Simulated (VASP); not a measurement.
# What goes wrong when the gap of AgBr (Bromargyrite) is computed with a bad input

Aim: see how common mistakes in a band-structure run show up, on AgBr (Bromargyrite). The starting structure is a measured crystal structure from the Crystallography Open Database. Cell and atoms stay as given unless a step says otherwise.

Calculated with VASP 6.6.1; Kohn-Sham DFT with plane waves and PAW; LDA.

## Step 1: Starting point

It takes space group Fm-3m (No. 225, cubic). The conventional cell has a = 5.774 Å, b = 5.774 Å, c = 5.774 Å, α = 90.00°, β = 90.00°, γ = 90.00°. Nearest to Ag lie 6 Br at 2.89 Å. Nearest to Br lie 6 Ag at 2.89 Å. Farther neighbours and most contacts between anions are not listed.

As a file:

```xyz
2
Lattice="0.0000 2.8872 2.8872 2.8872 0.0000 2.8872 2.8872 2.8872 0.0000" Properties=species:S:1:pos:R:3 pbc="T T T"
Ag    0.0000    0.0000    0.0000
Br    2.8872    2.8872    2.8872
```

## Step 2: Reference bands

The input, INCAR:

```
SYSTEM = AgBr
PREC = Accurate
ENCUT = 350
EDIFF = 1E-06
NELM = 100
ISMEAR = 0
SIGMA = 0.03
LREAL = .FALSE.
ALGO = Normal
GGA = CA
NBANDS = 21
LASPH = .TRUE.
LORBIT = 11
LWAVE = .FALSE.
LCHARG = .FALSE.
KPAR = 4
```

The input, POSCAR:

```
AgBr
1.0
    0.0000000000      2.8872500000      2.8872500000
    2.8872500000      0.0000000000      2.8872500000
    2.8872500000      2.8872500000      0.0000000000
Ag Br
1 1
Direct
    0.0000000000      0.0000000000      0.0000000000
    0.5000000000      0.5000000000      0.5000000000
```

The input, KPOINTS:

```
Automatic mesh
0
Gamma
6 6 6
0 0 0
```

The input, KPOINTS_OPT:

```
Line mode
10
Line-mode
Reciprocal
  0.00000000   0.00000000   0.00000000 GAMMA
  0.50000000   0.00000000   0.50000000 X

  0.50000000   0.00000000   0.50000000 X
  0.50000000   0.25000000   0.75000000 W

  0.50000000   0.25000000   0.75000000 W
  0.37500000   0.37500000   0.75000000 K

  0.37500000   0.37500000   0.75000000 K
  0.00000000   0.00000000   0.00000000 GAMMA

  0.00000000   0.00000000   0.00000000 GAMMA
  0.50000000   0.50000000   0.50000000 L

  0.50000000   0.50000000   0.50000000 L
  0.62500000   0.25000000   0.62500000 U

  0.62500000   0.25000000   0.62500000 U
  0.50000000   0.25000000   0.75000000 W

  0.50000000   0.25000000   0.75000000 W
  0.50000000   0.50000000   0.50000000 L

  0.50000000   0.50000000   0.50000000 L
  0.37500000   0.37500000   0.75000000 K

  0.62500000   0.25000000   0.62500000 U
  0.50000000   0.00000000   0.50000000 X
```

Potentials, in the order of the species: Ag and Br (LDA family, release 64).

Command:

```sh
$ mpirun -np 4 vasp_std
```

The program printed:

```text
[banner, memory and clock lines left out]
running    4 mpi-ranks, on    1 nodes
 distrk:  each k-point on    1 cores,    4 groups
 distr:  one band on    1 cores,    1 groups

 POSCAR found type information on POSCAR AgBr
 POSCAR found :  2 types and       2 ions
 LDA part: xc-table for (Slater(with rela. corr.)+CA(PZ))
 , standard interpolation
 POSCAR, INCAR and KPOINTS ok, starting setup
 FFT: planning ... GRIDC
 FFT: planning ... GRID_SOFT
 FFT: planning ... GRID
 WAVECAR not read
 entering main loop
       N       E                     dE             d eps       ncg     rms          rms(c)
DAV:   1     0.791599584023E+02    0.79160E+02   -0.62273E+03   696   0.537E+02
DAV:   2    -0.365128110473E+01   -0.82811E+02   -0.75901E+02   782   0.152E+02
DAV:   3    -0.643457922075E+01   -0.27833E+01   -0.27680E+01   787   0.288E+01
DAV:   4    -0.644973768741E+01   -0.15158E-01   -0.15157E-01   765   0.232E+00
DAV:   5    -0.644989630616E+01   -0.15862E-03   -0.15862E-03   815   0.233E-01    0.587E+00
DAV:   6    -0.634287753586E+01    0.10702E+00   -0.11170E-01   753   0.475E+00    0.395E+00
DAV:   7    -0.633610835009E+01    0.67692E-02   -0.26866E-02   767   0.868E-01    0.161E+00
DAV:   8    -0.633456298056E+01    0.15454E-02   -0.24594E-03   772   0.360E-01    0.180E-01
DAV:   9    -0.633447962412E+01    0.83356E-04   -0.17426E-04   777   0.132E-01    0.327E-02
DAV:  10    -0.633448063241E+01   -0.10083E-05   -0.83982E-06   762   0.352E-02    0.147E-02
DAV:  11    -0.633448173053E+01   -0.10981E-05   -0.28226E-06   769   0.104E-02    0.436E-03
DAV:  12    -0.633448164911E+01    0.81426E-07   -0.11273E-07   431   0.218E-03
   1 F= -.63344816E+01 E0= -.63344816E+01  d E =-.645243E-17
 Start KPOINTS_OPT (optional k-point list driver)
k-point batch [1-16\100]
       N       E                     dE             ncg
DAV:   1     0.111478837221E+04   -0.47885E+04      720
DAV:   2    -0.178743341325E+03   -0.12935E+04      786
DAV:   3    -0.220826320557E+03   -0.42083E+02      802
DAV:   4    -0.221068321402E+03   -0.24200E+00      755
DAV:   5    -0.221071101609E+03   -0.27802E-02      856
DAV:   6    -0.221071147950E+03   -0.46341E-04      791
DAV:   7    -0.221071148795E+03   -0.84453E-06      695
[...]
k-point batch [97-100\100]
       N       E                     dE             ncg
DAV:   1     0.629844588429E+04   -0.19992E+04      192
DAV:   2     0.600212915441E+04   -0.29632E+03      188
DAV:   3     0.599338801987E+04   -0.87411E+01      193
DAV:   4     0.599334854695E+04   -0.39473E-01      198
DAV:   5     0.599334817720E+04   -0.36976E-03      214
DAV:   6     0.599334817236E+04   -0.48395E-05      214
DAV:   7     0.599334817229E+04   -0.72238E-07      182
```

Wall time 5.4 s (4 MPI ranks of Intel Xeon 6975P-C (Granite Rapids), shared host); peak memory 0.53 GiB.

The logs omit lines about the potential files and the build; timing stands in the text.

From OUTCAR (step 2):

```text
ion  position               nearest neighbor table
   1  0.000  0.000  0.000-   2 2.89   2 2.89   2 2.89   2 2.89   2 2.89   2 2.89
   2  0.500  0.500  0.500-   1 2.89   1 2.89   1 2.89   1 2.89   1 2.89   1 2.89

  LATTYP: Found a face centered cubic cell.
 ALAT       =     5.7745000000

 Subroutine GETGRP returns: Found 48 space group operations
 (whereof 48 operations were pure point group operations)

The static configuration has the point symmetry O_h .

 Found     16 irreducible k-points:

   k-points           NKPTS =     16   k-points in BZ     NKDIM =     16   number of bands    NBANDS=     21

   dimension x,y,z NGX =    28 NGY =   28 NGZ =   28
   dimension x,y,z NGXF=    56 NGYF=   56 NGZF=   56

   ENCUT  =  350.0 eV  25.72 Ry    5.07 a.u.   6.23  6.23  6.23*2*pi/ulx,y,z

   NELECT =      18.0000    total number of electrons

 k-points in reciprocal lattice and weights: Automatic mesh
   0.00000000  0.00000000  0.00000000       0.005
   0.16666667  0.00000000  0.00000000       0.037
   0.33333333  0.00000000  0.00000000       0.037
   0.50000000  0.00000000  0.00000000       0.019
   0.16666667  0.16666667  0.00000000       0.028
   0.33333333  0.16666667  0.00000000       0.111
   0.50000000  0.16666667  0.00000000       0.111
  -0.33333333  0.16666667  0.00000000       0.111
  -0.16666667  0.16666667  0.00000000       0.056
[...]
-0.33333333  0.33333333  0.16666667       0.111
  -0.33333333  0.50000000  0.16666667       0.056

 average (electrostatic) potential at core
       1 -74.2510       2 -68.1445

 E-fermi :   3.4451

 k-point     1 :       0.0000    0.0000    0.0000
  band No.  band energies     occupation
    ...
      5       0.4856      2.00000
      6       0.4856      2.00000
      7       1.4081      2.00000
      8       1.4081      2.00000
      9       1.4081      2.00000
     10       3.6828      0.00000
     11      13.1061      0.00000
     12      13.1061      0.00000
     13      13.1061      0.00000
     14      14.1882      0.00000
    ...

 k-point     2 :       0.1667    0.0000    0.0000
  band No.  band energies     occupation
    ...
      5       0.5584      2.00000
      6       0.5584      2.00000
      7       0.9491      2.00000
      8       2.0751      2.00000
      9       2.0751      2.00000
     10       5.0281      0.00000
     11      11.1555      0.00000
     12      12.2467      0.00000
     13      12.2467      0.00000
     14      14.0962      0.00000
    ...

 k-point     3 :       0.3333    0.0000    0.0000
  band No.  band energies     occupation
    ...
      5       0.7093      2.00000
      6       0.7093      2.00000
      7       1.0293      2.00000
      8       2.9104      2.00000
      9       2.9104      2.00000
     10       6.5517      0.00000
     11       9.6968      0.00000
     12      10.5667      0.00000
     13      10.5667      0.00000
     14      14.3452      0.00000
    ...

  Total       -1.5670281     -1.5670281     -1.5670281     -0.0000000      0.0000000     -0.0000000
  in kB      -52.1559906    -52.1559906    -52.1559906     -0.0000000      0.0000000     -0.0000000
  external PRESSURE =     -52.1559906 kB  Pullay stress =       0.0000000 kB

  energy-cutoff  :      350.00
  volume of cell :       48.14
      direct lattice vectors                 reciprocal lattice vectors
     0.000000000  2.887250000  2.887250000    -0.173175167  0.173175167  0.173175167
     2.887250000  0.000000000  2.887250000     0.173175167 -0.173175167  0.173175167
     2.887250000  2.887250000  0.000000000     0.173175167  0.173175167 -0.173175167

 POSITION                                       TOTAL-FORCE (eV/Angst)
 -----------------------------------------------------------------------------------
      0.00000      0.00000      0.00000         0.000000     -0.000000      0.000000
      2.88725      2.88725      2.88725        -0.000000      0.000000     -0.000000
 -----------------------------------------------------------------------------------
    total drift:                                0.000000      0.000000      0.000000

  FREE ENERGIE OF THE ION-ELECTRON SYSTEM (eV)
  ---------------------------------------------------
  free  energy   TOTEN  =        -6.3344816491 eV

  energy  without entropy=       -6.3344816491  energy(sigma->0) =       -6.33448165

 total charge
# of ion       s       p       d       tot
------------------------------------------
    1        0.235   0.152   9.327   9.714
    2        1.618   3.161   0.026   4.804
--------------------------------------------------
tot          1.852   3.313   9.353  14.518

[... 3 further parts left out ...]
```

Spin-orbit coupling is off here; it would split degenerate levels. At this level the cell is under a tension of 5.2 GPa, so at these settings it is away from equilibrium.

The reference gap is 0.408 eV.

## Step 3: Bands with a fixed density without a density file

A slip made on purpose: a fixed density without a density file. Against step 2 the input has ICHARG = 11 (also changed: NELM).

Changes to INCAR since step 2:

```diff
@@ -4,3 +4,3 @@
 EDIFF = 1E-06
-NELM = 100
+NELM = 60
 ISMEAR = 0
@@ -16 +16,2 @@
 KPAR = 4
+ICHARG = 11
```

POSCAR is that of step 2.

KPOINTS is that of step 2.

KPOINTS_OPT is that of step 2.

Command:

```sh
$ mpirun -np 4 vasp_std
```

The program printed:

```text
[banner, memory and clock lines left out]
running    4 mpi-ranks, on    1 nodes
[...]
LDA part: xc-table for (Slater(with rela. corr.)+CA(PZ))
 , standard interpolation
 POSCAR, INCAR and KPOINTS ok, starting setup
[...]
WARNING: CHGCAR is incomplete
|                                                                             |
|     EEEEEEE  RRRRRR   RRRRRR   OOOOOOO  RRRRRR      ###     ###     ###     |
|     E        R     R  R     R  O     O  R     R     ###     ###     ###     |
|     E        R     R  R     R  O     O  R     R     ###     ###     ###     |
|     EEEEE    RRRRRR   RRRRRR   O     O  RRRRRR       #       #       #      |
|     E        R   R    R   R    O     O  R   R                               |
|     E        R    R   R    R   O     O  R    R      ###     ###     ###     |
|     EEEEEEE  R     R  R     R  OOOOOOO  R     R     ###     ###     ###     |
|                                                                             |
|     ERROR: charge density could not be read from file CHGCAR for            |
|     ICHARG>10                                                               |
|                                                                             |
|       ---->  I REFUSE TO CONTINUE WITH THIS SICK JOB ... BYE!!! <----       |
|                                                                             |

1
1
1
1
```

The job ended after 3.8 s (4 MPI ranks).

VASP stopped with this message: “ERROR: charge density could not be read from file CHGCAR for ICHARG>10”.

## Step 4: Bands with too few electronic steps

A slip made on purpose: too few electronic steps. Against step 2 the input has NELM = 4.

Changes to INCAR since step 3:

```diff
@@ -4,3 +4,3 @@
 EDIFF = 1E-06
-NELM = 60
+NELM = 4
 ISMEAR = 0
@@ -16,2 +16 @@
 KPAR = 4
-ICHARG = 11
```

POSCAR is that of step 3.

KPOINTS is that of step 3.

KPOINTS_OPT is that of step 3.

Command:

```sh
$ mpirun -np 4 vasp_std
```

The program printed:

```text
[... set-up lines as in an earlier step ...]
 entering main loop
       N       E                     dE             d eps       ncg     rms          rms(c)
[... 4 cycles as in an earlier step ...]
 -----------------------------------------------------------------------------
|                                                                             |
|           W    W    AA    RRRRR   N    N  II  N    N   GGGG   !!!           |
|           W    W   A  A   R    R  NN   N  II  NN   N  G    G  !!!           |
|           W    W  A    A  R    R  N N  N  II  N N  N  G       !!!           |
|           W WW W  AAAAAA  RRRRR   N  N N  II  N  N N  G  GGG   !            |
|           WW  WW  A    A  R   R   N   NN  II  N   NN  G    G                |
|           W    W  A    A  R    R  N    N  II  N    N   GGGG   !!!           |
|                                                                             |
|     The electronic self-consistency was not achieved in the given           |
|     number of steps (NELM). The forces and other quantities evaluated       |
|     might not be reliable so examine the results carefully. If you find     |
|     spurious results, we suggest increasing NELM, if you were close to      |
|     convergence or switching to a different ALGO or adjusting the           |
|     density mixing parameters otherwise.                                    |
|                                                                             |
 -----------------------------------------------------------------------------

   1 F= -.64497377E+01 E0= -.64497377E+01  d E =-.114054E-11
 Start KPOINTS_OPT (optional k-point list driver)
k-point batch [1-16\100]
       N       E                     dE             ncg
DAV:   1     0.111646787505E+04   -0.47869E+04      720
DAV:   2    -0.175348144489E+03   -0.12918E+04      786
DAV:   3    -0.217369996571E+03   -0.42022E+02      802
DAV:   4    -0.217612542651E+03   -0.24255E+00      755
[...]
k-point batch [97-100\100]
       N       E                     dE             ncg
DAV:   1     0.629894195856E+04   -0.19987E+04      192
DAV:   2     0.600302050903E+04   -0.29592E+03      188
DAV:   3     0.599429703373E+04   -0.87235E+01      193
DAV:   4     0.599425761075E+04   -0.39423E-01      198
```

The job ended after 4.4 s (4 MPI ranks; peak memory 0.53 GiB).

From OUTCAR (step 4):

```text
  Total       -5.5399779     -5.5399779     -5.5399779      0.0000000      0.0000000     -0.0000000
  in kB     -184.3891861   -184.3891861   -184.3891861      0.0000000      0.0000000     -0.0000000
  external PRESSURE =    -184.3891861 kB  Pullay stress =       0.0000000 kB

 POSITION                                       TOTAL-FORCE (eV/Angst)
 -----------------------------------------------------------------------------------
      0.00000      0.00000      0.00000        -0.000000      0.000000     -0.000000
      2.88725      2.88725      2.88725         0.000000      0.000000      0.000000
 -----------------------------------------------------------------------------------
    total drift:                                0.000000      0.000000      0.000000

  FREE ENERGIE OF THE ION-ELECTRON SYSTEM (eV)
  ---------------------------------------------------
  free  energy   TOTEN  =        -6.4497376874 eV

  energy  without entropy=       -6.4497376874  energy(sigma->0) =       -6.44973769

[... 2 parts as in an earlier step ...]

[... 1 further part left out ...]
[key lines of the parts left out:]
E-fermi :   3.5680
```

The electronic loop didn't reach EDIFF within its 4 cycles (NELM).

## Step 5: Bands with one electron missing

A slip made on purpose: one electron missing. Against step 2 the input has NELECT = 17 (also changed: NELM).

Changes to INCAR since step 4:

```diff
@@ -4,3 +4,3 @@
 EDIFF = 1E-06
-NELM = 4
+NELM = 60
 ISMEAR = 0
@@ -16 +16,2 @@
 KPAR = 4
+NELECT = 17
```

POSCAR is that of step 4.

KPOINTS is that of step 4.

KPOINTS_OPT is that of step 4.

Command:

```sh
$ mpirun -np 4 vasp_std
```

The program printed:

```text
[... set-up lines as in an earlier step ...]
 entering main loop
       N       E                     dE             d eps       ncg     rms          rms(c)
DAV:   1     0.687140779831E+02    0.68714E+02   -0.54506E+03   696   0.483E+02
DAV:   2    -0.690440387780E+01   -0.75618E+02   -0.68866E+02   782   0.143E+02
DAV:   3    -0.949696564089E+01   -0.25926E+01   -0.25713E+01   787   0.271E+01
DAV:   4    -0.951147990650E+01   -0.14514E-01   -0.14512E-01   765   0.221E+00
DAV:   5    -0.951163389879E+01   -0.15399E-03   -0.15399E-03   815   0.224E-01BRMIX: very serious problems
 the old and the new charge density differ
 old charge density:    18.00000 new   17.00000
BRMIX: very serious problems
 the old and the new charge density differ
 old charge density:    18.00000 new   17.00000
BRMIX: very serious problems
 the old and the new charge density differ
 old charge density:    18.00000 new   17.00000
BRMIX: very serious problems
 the old and the new charge density differ
 old charge density:    18.00000 new   17.00000
    0.662E+00
[...]
DAV:  11    -0.893020573047E+01    0.12488E-05   -0.38822E-05   787   0.620E-02    0.894E-03
DAV:  12    -0.893020558886E+01    0.14161E-06   -0.34850E-06   774   0.117E-02
   1 F= -.89302056E+01 E0= -.89281236E+01  d E =-.416400E-02
 Start KPOINTS_OPT (optional k-point list driver)
k-point batch [1-16\100]
       N       E                     dE             ncg
DAV:   1     0.829284569366E+03   -0.45597E+04      712
DAV:   2    -0.343977736323E+03   -0.11733E+04      778
DAV:   3    -0.382146740056E+03   -0.38169E+02      802
DAV:   4    -0.382406025093E+03   -0.25929E+00      752
DAV:   5    -0.382409523467E+03   -0.34984E-02      866
DAV:   6    -0.382409593317E+03   -0.69850E-04      775
DAV:   7    -0.382409594914E+03   -0.15969E-05      793
DAV:   8    -0.382409594977E+03   -0.62802E-07      526
[...]
k-point batch [97-100\100]
       N       E                     dE             ncg
DAV:   1     0.579469063991E+04   -0.18944E+04      192
DAV:   2     0.552918555178E+04   -0.26551E+03      188
DAV:   3     0.552151549605E+04   -0.76701E+01      193
DAV:   4     0.552147585771E+04   -0.39638E-01      198
DAV:   5     0.552147543444E+04   -0.42327E-03      214
DAV:   6     0.552147542753E+04   -0.69022E-05      214
DAV:   7     0.552147542741E+04   -0.12527E-06      187
```

Elapsed: 8.8 s, on 4 MPI ranks; peak memory 0.54 GiB; 33 s of CPU time.

(Part 1 of 2 ends here.)

[Lines on the potential files, build, host, timing and source positions are cut from VASP's logs without a mark.]

[Logs are printed without paths, hosts, clocks, repeated set-up lines and the standing remarks that a program may print on its own settings, such as how far it seeks lower states.]

[Hosts, paths, dates, database ids (printed as entryN), source tags and the programs' standing remarks are cut or masked in the printed files.]
